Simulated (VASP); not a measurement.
# Gap, carriers and strain in CuCl, part 2 of 3

The runs below take CuCl at its given cell and follow the band edges through several levels. The start is a computed cell from the Materials Project.

VASP 6.6.1, plane waves and PAW; the level of theory is named at each step.

So far, least gap on mesh and path (eV): step 3 (bands on a dense mesh, LDA) 0.439; step 5 (bands with spin-orbit coupling, LDA, spin-orbit coupling) 0.383.

### Step 8. Bands on the mesh of the strain series

The unstrained gap is taken on the mesh of the strained cells, so that mesh errors cancel.

INCAR

```
SYSTEM = CuCl
PREC = Accurate
ENCUT = 400
EDIFF = 1E-06
NELM = 100
ISMEAR = 0
SIGMA = 0.02
LREAL = .FALSE.
ALGO = Normal
GGA = CA
NBANDS = 21
LASPH = .TRUE.
LORBIT = 11
LWAVE = .FALSE.
LCHARG = .FALSE.
KPAR = 4
ISIF = 2
```

POSCAR

```
CuCl
1.0
    1.9171590450      1.1068722900      3.0685600000
   -1.9171590450      1.1068722900      3.0685600000
    0.0000000000     -2.2137445810      3.0685600000
Cu Cl
1 1
Direct
    0.9896649830      0.9896649830      0.9896649830
    0.2433350170      0.2433350170      0.2433350170
```

KPOINTS

```
Automatic mesh
0
Gamma
10 10 10
0 0 0
```

KPOINTS_OPT

```
Line mode
16
Line-mode
Reciprocal
  0.00000000   0.00000000   0.00000000 GAMMA
  0.50000000   0.00000000   0.00000000 L

  0.50000000   0.00000000   0.00000000 L
  0.50000000   0.25340969  -0.25340969 B1

  0.74659031   0.50000000   0.25340969 B
  0.50000000   0.50000000   0.50000000 Z

  0.50000000   0.50000000   0.50000000 Z
  0.00000000   0.00000000   0.00000000 GAMMA

  0.00000000   0.00000000   0.00000000 GAMMA
  0.37670484   0.00000000  -0.37670484 X

  0.62329516   0.37670484   0.00000000 Q
  0.50000000   0.50000000   0.00000000 F

  0.50000000   0.50000000   0.00000000 F
  0.62329516   0.62329516   0.25340969 P1

  0.62329516   0.62329516   0.25340969 P1
  0.50000000   0.50000000   0.50000000 Z

  0.50000000   0.00000000   0.00000000 L
  0.74659031   0.37670484   0.37670484 P
```

Potentials, in the order of the species: Cu and Cl (LDA family, release 64).

Run with:

```
$ mpirun -np 4 vasp_std
```

The job ended after 86 s (4 MPI ranks of AMD EPYC 7R43, shared host; peak memory 0.69 GiB; 5.6 min of CPU time).

Numbers from this step:

| Item | Value |
| --- | --- |
| SCF cycles | 12 |
| bands | 21 |
| irreducible k-points | 116 |
| free energy (TOTEN) | -7.735 eV |
| Fermi energy | 3.833 eV |
| pressure | -6.002 GPa |
| least gap on mesh and path | 0.4385 eV |
| least direct gap on mesh and path | 0.4385 eV |

The electronic bands at the labelled points (eV, zero at the valence-band top; v1 is the highest filled band, c1 the lowest empty one):

```tsv
point	v4	v3	v2	v1	c1	c2	c3	c4
Γ	-1.60	-0.03	0.00	0.00	0.44	6.60	6.60	6.91
0.53 of the way	-1.59	-0.99	-0.33	-0.30	2.26	5.97	7.21	7.33
L	-1.52	-1.47	-0.64	-0.58	2.85	6.70	7.18	7.20
0.53 of the way	-1.58	-1.41	-1.05	-0.74	4.31	5.48	6.94	8.45
B1	-1.69	-1.42	-1.21	-0.86	4.97	5.30	7.33	7.74
jump to B	-1.69	-1.42	-1.21	-0.86	4.97	5.30	7.33	7.74
0.53 of the way	-1.55	-1.40	-0.94	-0.72	3.88	5.57	7.05	8.03
Z	-1.51	-1.44	-0.59	-0.59	2.72	6.84	7.00	7.00
0.53 of the way	-1.61	-0.83	-0.24	-0.24	2.00	6.06	7.10	7.10
Γ	-1.60	-0.03	0.00	0.00	0.44	6.60	6.60	6.91
0.53 of the way	-1.55	-1.09	-0.86	-0.32	3.20	5.96	6.55	7.67
X	-1.52	-1.45	-1.12	-0.95	4.20	5.04	7.99	9.30
jump to Q	-1.52	-1.45	-1.12	-0.95	4.20	5.04	7.99	9.30
0.53 of the way	-1.53	-1.44	-1.14	-1.11	3.60	4.59	8.46	10.37
F	-1.48	-1.41	-1.19	-1.18	3.31	4.45	8.65	10.93
0.47 of the way	-1.52	-1.45	-1.13	-1.12	3.55	4.67	8.45	10.28
P1	-1.53	-1.42	-1.10	-0.95	4.05	5.22	7.92	9.17
0.47 of the way	-1.54	-1.39	-0.92	-0.73	3.80	5.58	7.30	7.82
Z	-1.51	-1.44	-0.59	-0.59	2.72	6.84	7.00	7.00
jump to L	-1.52	-1.47	-0.64	-0.58	2.85	6.70	7.18	7.20
0.53 of the way	-1.57	-1.42	-0.90	-0.76	3.94	5.62	7.21	8.00
P	-1.53	-1.42	-1.10	-0.95	4.05	5.22	7.92	9.17
```

Of the projections kept (Cu, Cl), the largest for each band there; the rest of the weight can lie on other orbitals:

```tsv
point	v4	v3	v2	v1	c1	c2	c3	c4
Γ	Cu 1.00	Cu 0.78	Cu 0.78	Cu 0.78	Cu 0.59	Cu 0.99	Cu 0.99	Cu 1.00
L	Cu 1.00	Cu 0.99	Cu 0.85	Cu 0.85	Cu 0.75	Cl 0.72	Cu 0.94	Cu 0.93
B1	Cu 0.99	Cu 1.00	Cu 0.99	Cu 0.94	Cu 0.60	Cu 0.62	Cu 0.76	Cu 0.53
B	Cu 0.99	Cu 1.00	Cu 0.99	Cu 0.94	Cu 0.60	Cu 0.62	Cu 0.76	Cu 0.53
Z	Cu 1.00	Cu 0.99	Cu 0.85	Cu 0.85	Cu 0.77	Cl 0.72	Cu 0.94	Cu 0.94
Γ	Cu 1.00	Cu 0.78	Cu 0.78	Cu 0.78	Cu 0.59	Cu 0.99	Cu 0.99	Cu 1.00
```

For the least gap on mesh and path, step 3 gave 0.439 eV; this run, with k-mesh 10×10×10 and points per path segment 16, gives 0.438 eV.

### Step 9. Strained cell, atoms relaxed, strain hydrostatic -0.5 %

Strain can move atoms inside the cell where symmetry leaves them free, so a relaxation comes before the gap is read.

Changes to INCAR since step 8:

```diff
@@ -10,3 +10,3 @@
 GGA = CA
-NBANDS = 21
+NBANDS = 15
 LASPH = .TRUE.
@@ -16,2 +16,5 @@
 KPAR = 4
+IBRION = 2
+NSW = 30
 ISIF = 2
+EDIFFG = -0.003
```

POSCAR

```
CuCl
1.0
    1.9075732498      1.1013379286      3.0532172000
   -1.9075732498      1.1013379286      3.0532172000
    0.0000000000     -2.2026758581      3.0532172000
Cu Cl
1 1
Direct
    0.9896649830      0.9896649830      0.9896649830
    0.2433350170      0.2433350170      0.2433350170
```

KPOINTS is that of step 8.

Run with:

```
$ mpirun -np 4 vasp_std
```

Wall time 41 s (4 MPI ranks); peak memory 0.52 GiB.

Hardly anything moved in the relaxation; the energy changed by under 0.2 meV an atom.

This step gave:

```yaml
scf_cycles: 13
bands: 15
free_energy_toten: -7.754 eV
fermi_energy: 3.984 eV
pressure: -5.281 GPa
gap_on_the_k_mesh: 0.4679 eV
least_direct_gap_on_the_k_mesh: 0.4679 eV
```

### Step 10. Bands of the strained cell, strain hydrostatic -0.5 %

The gap is read at the strained, relaxed geometry.

Changes to INCAR since step 9:

```diff
@@ -10,3 +10,3 @@
 GGA = CA
-NBANDS = 15
+NBANDS = 21
 LASPH = .TRUE.
@@ -16,5 +16,2 @@
 KPAR = 4
-IBRION = 2
-NSW = 30
 ISIF = 2
-EDIFFG = -0.003
```

POSCAR is that of step 9.

KPOINTS is that of step 9.

KPOINTS_OPT is that of step 8.

Run with:

```
$ mpirun -np 4 vasp_std
```

The job ended after 90 s (4 MPI ranks; peak memory 0.67 GiB; 5.8 min of CPU time).

Numbers from this step:

```
SCF cycles                        : 12
bands                             : 21
Fermi energy                      : 4.037 eV
pressure                          : -5.326 GPa
least gap on mesh and path        : 0.4676 eV
least direct gap on mesh and path : 0.4676 eV
```

Electronic bands along the path, in eV, zero at the valence-band top; v1 is the highest filled band, c1 the lowest empty one:

```tsv
point	v4	v3	v2	v1	c1	c2	c3	c4
Γ	-1.65	-0.03	0.00	0.00	0.47	6.60	6.60	6.91
0.53 of the way	-1.65	-1.02	-0.34	-0.31	2.30	6.00	7.22	7.34
L	-1.57	-1.52	-0.66	-0.59	2.87	6.76	7.19	7.20
0.47 of the way	-1.62	-1.47	-1.02	-0.73	4.10	5.64	7.04	8.25
B1	-1.75	-1.46	-1.25	-0.89	4.98	5.37	7.36	7.76
jump to B	-1.75	-1.46	-1.25	-0.89	4.98	5.37	7.36	7.76
0.47 of the way	-1.61	-1.43	-1.04	-0.78	4.18	5.43	7.03	8.31
Z	-1.56	-1.49	-0.61	-0.61	2.74	6.90	7.01	7.01
0.47 of the way	-1.65	-0.98	-0.31	-0.31	2.26	6.08	7.14	7.14
Γ	-1.65	-0.03	0.00	0.00	0.47	6.60	6.60	6.91
0.47 of the way	-1.61	-0.97	-0.77	-0.25	2.82	5.92	6.80	7.54
X	-1.57	-1.50	-1.16	-0.98	4.20	5.09	8.04	9.34
jump to Q	-1.57	-1.50	-1.16	-0.98	4.20	5.09	8.04	9.34
0.47 of the way	-1.58	-1.50	-1.17	-1.13	3.66	4.67	8.48	10.31
F	-1.53	-1.45	-1.24	-1.22	3.30	4.48	8.73	11.04
0.53 of the way	-1.56	-1.50	-1.15	-1.15	3.60	4.77	8.46	10.21
P1	-1.58	-1.47	-1.14	-0.98	4.06	5.27	7.97	9.21
0.53 of the way	-1.59	-1.45	-0.90	-0.73	3.65	5.73	7.35	7.66
Z	-1.56	-1.49	-0.61	-0.61	2.74	6.90	7.01	7.01
jump to L	-1.57	-1.52	-0.66	-0.59	2.87	6.76	7.19	7.20
0.47 of the way	-1.61	-1.48	-0.87	-0.76	3.81	5.78	7.25	7.84
P	-1.58	-1.47	-1.14	-0.98	4.06	5.27	7.97	9.21
```

Of the projections kept (Cu, Cl), the largest for each band there; the rest of the weight can lie on other orbitals:

```tsv
point	v4	v3	v2	v1	c1	c2	c3	c4
Γ	Cu 1.00	Cu 0.77	Cu 0.78	Cu 0.78	Cu 0.59	Cu 0.99	Cu 0.99	Cu 1.00
L	Cu 1.00	Cu 0.99	Cu 0.85	Cu 0.84	Cu 0.75	Cl 0.72	Cu 0.94	Cu 0.92
B1	Cu 0.99	Cu 1.00	Cu 0.99	Cu 0.94	Cu 0.60	Cu 0.62	Cu 0.76	Cu 0.54
B	Cu 0.99	Cu 1.00	Cu 0.99	Cu 0.94	Cu 0.60	Cu 0.62	Cu 0.76	Cu 0.54
Z	Cu 1.00	Cu 0.99	Cu 0.85	Cu 0.85	Cu 0.77	Cl 0.72	Cu 0.94	Cu 0.94
Γ	Cu 1.00	Cu 0.77	Cu 0.78	Cu 0.78	Cu 0.59	Cu 0.99	Cu 0.99	Cu 1.00
```

For the least gap on mesh and path, step 8 gave 0.438 eV; this run, with strain hydrostatic -0.5 %, gives 0.468 eV.

### Step 11. Strained cell, atoms relaxed, strain hydrostatic 0.5 %

Changes to INCAR since step 10:

```diff
@@ -10,3 +10,3 @@
 GGA = CA
-NBANDS = 21
+NBANDS = 15
 LASPH = .TRUE.
@@ -16,2 +16,5 @@
 KPAR = 4
+IBRION = 2
+NSW = 30
 ISIF = 2
+EDIFFG = -0.003
```

POSCAR

```
CuCl
1.0
    1.9267448402      1.1124066514      3.0839028000
   -1.9267448402      1.1124066514      3.0839028000
    0.0000000000     -2.2248133039      3.0839028000
Cu Cl
1 1
Direct
    0.9896649830      0.9896649830      0.9896649830
    0.2433350170      0.2433350170      0.2433350170
```

KPOINTS is that of step 10.

Run with:

```
$ mpirun -np 4 vasp_std
```

Elapsed: 48 s, on 4 MPI ranks; peak memory 0.52 GiB; 3 min of CPU time.

Hardly anything moved in the relaxation; the energy changed by under 0.2 meV an atom.

### Step 12. Bands of the strained cell, strain hydrostatic 0.5 %

Changes to INCAR since step 11:

```diff
@@ -10,3 +10,3 @@
 GGA = CA
-NBANDS = 15
+NBANDS = 21
 LASPH = .TRUE.
@@ -16,5 +16,2 @@
 KPAR = 4
-IBRION = 2
-NSW = 30
 ISIF = 2
-EDIFFG = -0.003
```

POSCAR

```
CuCl
1.0
    1.9267448402      1.1124066514      3.0839028000
   -1.9267448402      1.1124066514      3.0839028000
    0.0000000000     -2.2248133039      3.0839028000
Cu Cl
1 1
Direct
    0.9896842062      0.9896842062      0.9896842062
    0.2433157938      0.2433157938      0.2433157938
```

KPOINTS is that of step 11.

KPOINTS_OPT is that of step 10.

Run with:

```
$ mpirun -np 4 vasp_std
```

It took 93 s on 4 MPI ranks; peak memory 0.74 GiB.

The run ends at a pressure of -6.62 GPa, with forces up to 0.0033 eV/Å.

### Step 13. Strained cell, atoms relaxed, strain along x -0.5 %

Changes to INCAR since step 12:

```diff
@@ -10,3 +10,3 @@
 GGA = CA
-NBANDS = 21
+NBANDS = 15
 LASPH = .TRUE.
@@ -16,2 +16,5 @@
 KPAR = 4
+IBRION = 2
+NSW = 30
 ISIF = 2
+EDIFFG = -0.003
```

POSCAR

```
CuCl
1.0
    1.9075732498      1.1068722900      3.0685600000
   -1.9075732498      1.1068722900      3.0685600000
    0.0000000000     -2.2137445810      3.0685600000
Cu Cl
1 1
Direct
    0.9896649830      0.9896649830      0.9896649830
    0.2433350170      0.2433350170      0.2433350170
```

KPOINTS is that of step 12.

Run with:

```
$ mpirun -np 4 vasp_std
```

Elapsed: 3.2 min, on 4 MPI ranks; peak memory 0.75 GiB.

The run keeps the 2 symmetry operations of its start, so it cannot find a distortion of lower symmetry.

No atom moved by 0.005 Å in the relaxation.

### Step 14. Bands of the strained cell, strain along x -0.5 %

Changes to INCAR since step 13:

```diff
@@ -10,3 +10,3 @@
 GGA = CA
-NBANDS = 15
+NBANDS = 21
 LASPH = .TRUE.
@@ -16,5 +16,2 @@
 KPAR = 4
-IBRION = 2
-NSW = 30
 ISIF = 2
-EDIFFG = -0.003
```

POSCAR

```
CuCl
1.0
    1.9075732498      1.1068722900      3.0685600000
   -1.9075732498      1.1068722900      3.0685600000
    0.0000000000     -2.2137445810      3.0685600000
Cu Cl
1 1
Direct
    0.9903570062      0.9903570062      0.9889594135
    0.2426429938      0.2426429938      0.2440405865
```

KPOINTS is that of step 13.

KPOINTS_OPT

```
Line mode
16
Line-mode
Reciprocal
  0.00000000   0.00000000   0.00000000 GAMMA
 -0.97140788  -0.97140788   0.03111100 Y

 -0.97140788  -0.97140788   0.03111100 Y
 -0.48793368  -0.48793368   0.51458519 F

 -0.48793368  -0.48793368   0.51458519 F
 -0.50000000  -0.50000000   0.50000000 L

 -0.50000000  -0.50000000   0.50000000 L
 -0.49750625  -0.50249375   0.50000000 I

  0.49750625  -0.49750625  -0.50000000 I1
  0.00000000   0.00000000  -0.50000000 Z

  0.00000000   0.00000000  -0.50000000 Z
 -1.45488207  -1.45488207  -1.45236319 H

 -1.45488207  -1.45488207  -1.45236319 H
 -0.51206632  -0.51206632   0.48541481 F1

  1.45488207   0.45488207   1.45236319 H1
  0.97140788  -0.02859212   0.96888900 Y1

  0.97140788  -0.02859212   0.96888900 Y1
  0.50000000  -0.50000000   0.00000000 X

  0.50000000  -0.50000000   0.00000000 X
  0.00000000   0.00000000   0.00000000 GAMMA

  0.00000000   0.00000000   0.00000000 GAMMA
  0.00000000  -0.50000000   0.50000000 N

  0.00000000  -0.50000000   0.00000000 M
  0.00000000   0.00000000   0.00000000 GAMMA
```

Run with:

```
$ mpirun -np 4 vasp_std
```

It took 2.7 min on 4 MPI ranks; peak memory 1.2 GiB.

Within 0.02 Å the cell has space group R3m; at a tight tolerance a small distortion makes it Cm. The path was typed for another setting of this lattice: F, F1, H, H1, I, I1, L, N, X, Y and Y1 lie outside the first zone, so these labels don't mark the standard points and true extrema may be missed.

### Step 15. Strained cell, atoms relaxed, strain along x 0.5 %

Changes to INCAR since step 14:

```diff
@@ -10,3 +10,3 @@
 GGA = CA
-NBANDS = 21
+NBANDS = 15
 LASPH = .TRUE.
@@ -16,2 +16,5 @@
 KPAR = 4
+IBRION = 2
+NSW = 30
 ISIF = 2
+EDIFFG = -0.003
```

POSCAR

```
CuCl
1.0
    1.9267448402      1.1068722900      3.0685600000
   -1.9267448402      1.1068722900      3.0685600000
    0.0000000000     -2.2137445810      3.0685600000
Cu Cl
1 1
Direct
    0.9896649830      0.9896649830      0.9896649830
    0.2433350170      0.2433350170      0.2433350170
```

KPOINTS is that of step 14.

Run with:

```
$ mpirun -np 4 vasp_std
```

Wall time 2.9 min (4 MPI ranks); peak memory 0.73 GiB.

No atom moved by 0.005 Å in the relaxation.

### Step 16. Bands of the strained cell, strain along x 0.5 %

Changes to INCAR since step 15:

```diff
@@ -10,3 +10,3 @@
 GGA = CA
-NBANDS = 15
+NBANDS = 21
 LASPH = .TRUE.
@@ -16,5 +16,2 @@
 KPAR = 4
-IBRION = 2
-NSW = 30
 ISIF = 2
-EDIFFG = -0.003
```

POSCAR

```
CuCl
1.0
    1.9267448402      1.1068722900      3.0685600000
   -1.9267448402      1.1068722900      3.0685600000
    0.0000000000     -2.2137445810      3.0685600000
Cu Cl
1 1
Direct
    0.9889464269      0.9889464269      0.9906107238
    0.2440535731      0.2440535731      0.2423892762
```

KPOINTS is that of step 15.

KPOINTS_OPT

```
Line mode
16
Line-mode
Reciprocal
  0.00000000   0.00000000   0.00000000 GAMMA
  0.96661071   0.96661071  -0.03090791 Y

  0.96661071   0.96661071  -0.03090791 Y
  0.49281598   0.49281598  -0.50470265 F

  0.49281598   0.49281598  -0.50470265 F
  1.44040545   1.44040545   1.44288682 H

  1.44040545   1.44040545   1.44288682 H
  0.00000000   0.00000000   0.50000000 Z

  0.00000000   0.00000000   0.50000000 Z
  0.50000000  -0.50000000   0.50000000 I

  0.50000000  -0.50000000   0.50000000 I
  0.50718402  -0.49281598   0.50470265 F1

 -0.44040545  -1.44040545  -1.44288682 H1
  0.03338929  -0.96661071  -0.96909209 Y1

  0.03338929  -0.96661071  -0.96909209 Y1
  0.50000000  -0.50000000   0.00000000 X

  0.50000000  -0.50000000   0.00000000 X
  0.00000000   0.00000000   0.00000000 GAMMA

  0.00000000   0.00000000   0.00000000 GAMMA
  0.50000000   0.00000000  -0.50000000 N

  0.50000000   0.00000000   0.00000000 M
  0.00000000   0.00000000   0.00000000 GAMMA
```

Run with:

```
$ mpirun -np 4 vasp_std
```

Wall time 2.7 min (4 MPI ranks); peak memory 1.2 GiB.

The path was typed for another setting of this lattice: F, F1, H, H1, I, N, X, Y and Y1 lie outside the first zone, so these labels don't mark the standard points and true extrema may be missed.

The electronic bands at the labelled points (eV, zero at the valence-band top; v1 is the highest filled band, c1 the lowest empty one):

```tsv
point	v4	v3	v2	v1	c1	c2	c3	c4
Γ	-1.58	-0.03	0.00	0.00	0.43	6.57	6.62	6.93
0.53 of the way	-1.45	-1.39	-1.18	-1.16	3.31	4.44	8.61	10.80
Y	-1.58	-0.08	-0.01	-0.01	0.50	6.59	6.63	6.89
0.53 of the way	-1.58	-1.00	-0.33	-0.32	2.31	6.08	7.12	7.14
F	-1.50	-1.42	-0.59	-0.57	2.70	6.83	6.98	7.00
0.53 of the way	-1.50	-1.44	-0.63	-0.55	2.82	6.65	7.16	7.20
H	-1.51	-1.39	-0.56	-0.55	2.68	6.72	7.00	7.02
0.53 of the way	-1.46	-0.91	-0.81	-0.76	3.18	4.71	7.78	8.63
Z	-1.50	-1.45	-0.64	-0.56	2.82	6.68	7.15	7.19
0.47 of the way	-1.67	-1.40	-1.20	-0.84	4.99	5.26	7.31	7.78
I	-1.50	-1.42	-0.59	-0.57	2.70	6.83	6.98	7.00
0.47 of the way	-1.50	-1.42	-0.59	-0.57	2.70	6.83	6.98	7.00
F1	-1.50	-1.42	-0.59	-0.57	2.70	6.83	6.98	7.00
jump to H1	-1.51	-1.39	-0.56	-0.55	2.68	6.72	7.00	7.02
0.47 of the way	-1.59	-0.77	-0.21	-0.21	1.89	6.09	7.04	7.08
Y1	-1.58	-0.08	-0.01	-0.01	0.50	6.59	6.63	6.89
0.47 of the way	-1.52	-1.18	-0.99	-0.47	3.76	5.86	6.28	7.78
X	-1.46	-1.39	-1.18	-1.17	3.30	4.44	8.64	10.88
0.47 of the way	-1.62	-1.27	-1.08	-0.54	4.14	5.71	6.58	8.09
Γ	-1.58	-0.03	0.00	0.00	0.43	6.57	6.62	6.93
0.47 of the way	-1.55	-1.22	-0.98	-0.42	3.69	5.99	6.31	7.87
N	-1.47	-1.39	-1.18	-1.17	3.32	4.45	8.61	10.90
jump to M	-1.50	-1.46	-0.64	-0.57	2.85	6.66	7.19	7.22
0.47 of the way	-1.58	-0.98	-0.33	-0.30	2.25	5.96	7.22	7.34
Γ	-1.58	-0.03	0.00	0.00	0.43	6.57	6.62	6.93
```

Of the projections kept (Cu, Cl), the largest for each band there; the rest of the weight can lie on other orbitals:

```tsv
point	v4	v3	v2	v1	c1	c2	c3	c4
Γ	Cu 1.00	Cu 0.78	Cu 0.78	Cu 0.78	Cu 0.59	Cu 0.99	Cu 0.99	Cu 1.00
Y	Cu 1.00	Cu 0.79	Cu 0.78	Cu 0.79	Cu 0.59	Cu 0.99	Cu 0.99	Cu 0.99
F	Cu 1.00	Cu 0.99	Cu 0.86	Cu 0.85	Cu 0.77	Cl 0.72	Cu 0.94	Cu 0.93
H	Cu 1.00	Cu 0.99	Cu 0.85	Cu 0.85	Cu 0.76	Cl 0.71	Cu 0.94	Cu 0.94
Z	Cu 1.00	Cu 0.99	Cu 0.86	Cu 0.85	Cu 0.75	Cl 0.72	Cu 0.94	Cu 0.93
I	Cu 1.00	Cu 0.99	Cu 0.86	Cu 0.85	Cu 0.77	Cl 0.72	Cu 0.94	Cu 0.94
```

For the least gap on mesh and path, step 8 gave 0.438 eV; this run, with strain along x 0.5 %, gives 0.427 eV.

### Step 17. Strained cell, atoms relaxed

Changes to INCAR since step 16:

```diff
@@ -10,3 +10,3 @@
 GGA = CA
-NBANDS = 21
+NBANDS = 15
 LASPH = .TRUE.
@@ -16,2 +16,5 @@
 KPAR = 4
+IBRION = 2
+NSW = 30
 ISIF = 2
+EDIFFG = -0.003
```

POSCAR

```
CuCl
1.0
    1.9171590450      1.1013379286      3.0685600000
   -1.9171590450      1.1013379286      3.0685600000
    0.0000000000     -2.2026758581      3.0685600000
Cu Cl
1 1
Direct
    0.9896649830      0.9896649830      0.9896649830
    0.2433350170      0.2433350170      0.2433350170
```

KPOINTS is that of step 16.

Run with:

```
$ mpirun -np 4 vasp_std
```

Run time: 3.1 min. Hardware: 4 MPI ranks; peak memory 0.76 GiB.

### Step 18. Bands of the strained cell

Changes to INCAR since step 17:

```diff
@@ -10,3 +10,3 @@
 GGA = CA
-NBANDS = 15
+NBANDS = 21
 LASPH = .TRUE.
@@ -16,5 +16,2 @@
 KPAR = 4
-IBRION = 2
-NSW = 30
 ISIF = 2
-EDIFFG = -0.003
```

POSCAR

```
CuCl
1.0
    1.9171590450      1.1013379286      3.0685600000
   -1.9171590450      1.1013379286      3.0685600000
    0.0000000000     -2.2026758581      3.0685600000
Cu Cl
1 1
Direct
    0.9894045982      0.9894045982      0.9908868401
    0.2435954018      0.2435954018      0.2421131599
```

KPOINTS is that of step 17.

KPOINTS_OPT

```
Line mode
16
Line-mode
Reciprocal
  0.00000000   0.00000000   0.00000000 GAMMA
  0.97296349   0.97296349  -0.02454276 Y

  0.97296349   0.97296349  -0.02454276 Y
  0.49271578   0.49271578  -0.50479047 F

  0.49271578   0.49271578  -0.50479047 F
  1.45321119   1.45321119   1.45570494 H

  1.45321119   1.45321119   1.45570494 H
  0.00000000   0.00000000   0.50000000 Z

  0.00000000   0.00000000   0.50000000 Z
  0.50000000  -0.50000000   0.50000000 I

  0.50000000  -0.50000000   0.50000000 I
  0.50728422  -0.49271578   0.50479047 F1

 -0.45321119  -1.45321119  -1.45570494 H1
  0.02703651  -0.97296349  -0.97545724 Y1

  0.02703651  -0.97296349  -0.97545724 Y1
  0.50000000  -0.50000000   0.00000000 X

  0.50000000  -0.50000000   0.00000000 X
  0.00000000   0.00000000   0.00000000 GAMMA

  0.00000000   0.00000000   0.00000000 GAMMA
  0.50000000   0.00000000  -0.50000000 N

  0.50000000   0.00000000   0.00000000 M
  0.00000000   0.00000000   0.00000000 GAMMA
```

Run with:

```
$ mpirun -np 4 vasp_std
```

Run time: 2.7 min. Hardware: 4 MPI ranks; peak memory 1.2 GiB.

The run ends at a pressure of -5.78 GPa, with forces up to 4.9e-4 eV/Å.

### Step 19. Strained cell, atoms relaxed

Changes to INCAR since step 18:

```diff
@@ -10,3 +10,3 @@
 GGA = CA
-NBANDS = 21
+NBANDS = 15
 LASPH = .TRUE.
@@ -16,2 +16,5 @@
 KPAR = 4
+IBRION = 2
+NSW = 30
 ISIF = 2
+EDIFFG = -0.003
```

POSCAR

```
CuCl
1.0
    1.9171590450      1.1124066514      3.0685600000
   -1.9171590450      1.1124066514      3.0685600000
    0.0000000000     -2.2248133039      3.0685600000
Cu Cl
1 1
Direct
    0.9896649830      0.9896649830      0.9896649830
    0.2433350170      0.2433350170      0.2433350170
```

KPOINTS is that of step 18.

Run with:

```
$ mpirun -np 4 vasp_std
```

Run time: 3 min. Hardware: 4 MPI ranks; peak memory 0.74 GiB.

(Part 2 of 3 ends here.)

[Lines on the potential files, build, host, timing and source positions are cut from VASP's logs without a mark.]

[Logs are printed without paths, hosts, clocks, repeated set-up lines and the standing remarks that a program may print on its own settings, such as how far it seeks lower states.]

[Hosts, paths, dates, database ids (printed as entryN), source tags and the programs' standing remarks are cut or masked in the printed files.]

[In band tables of VASP the shares of atoms and orbitals are scaled to a sum of 1 inside the atoms' spheres.]
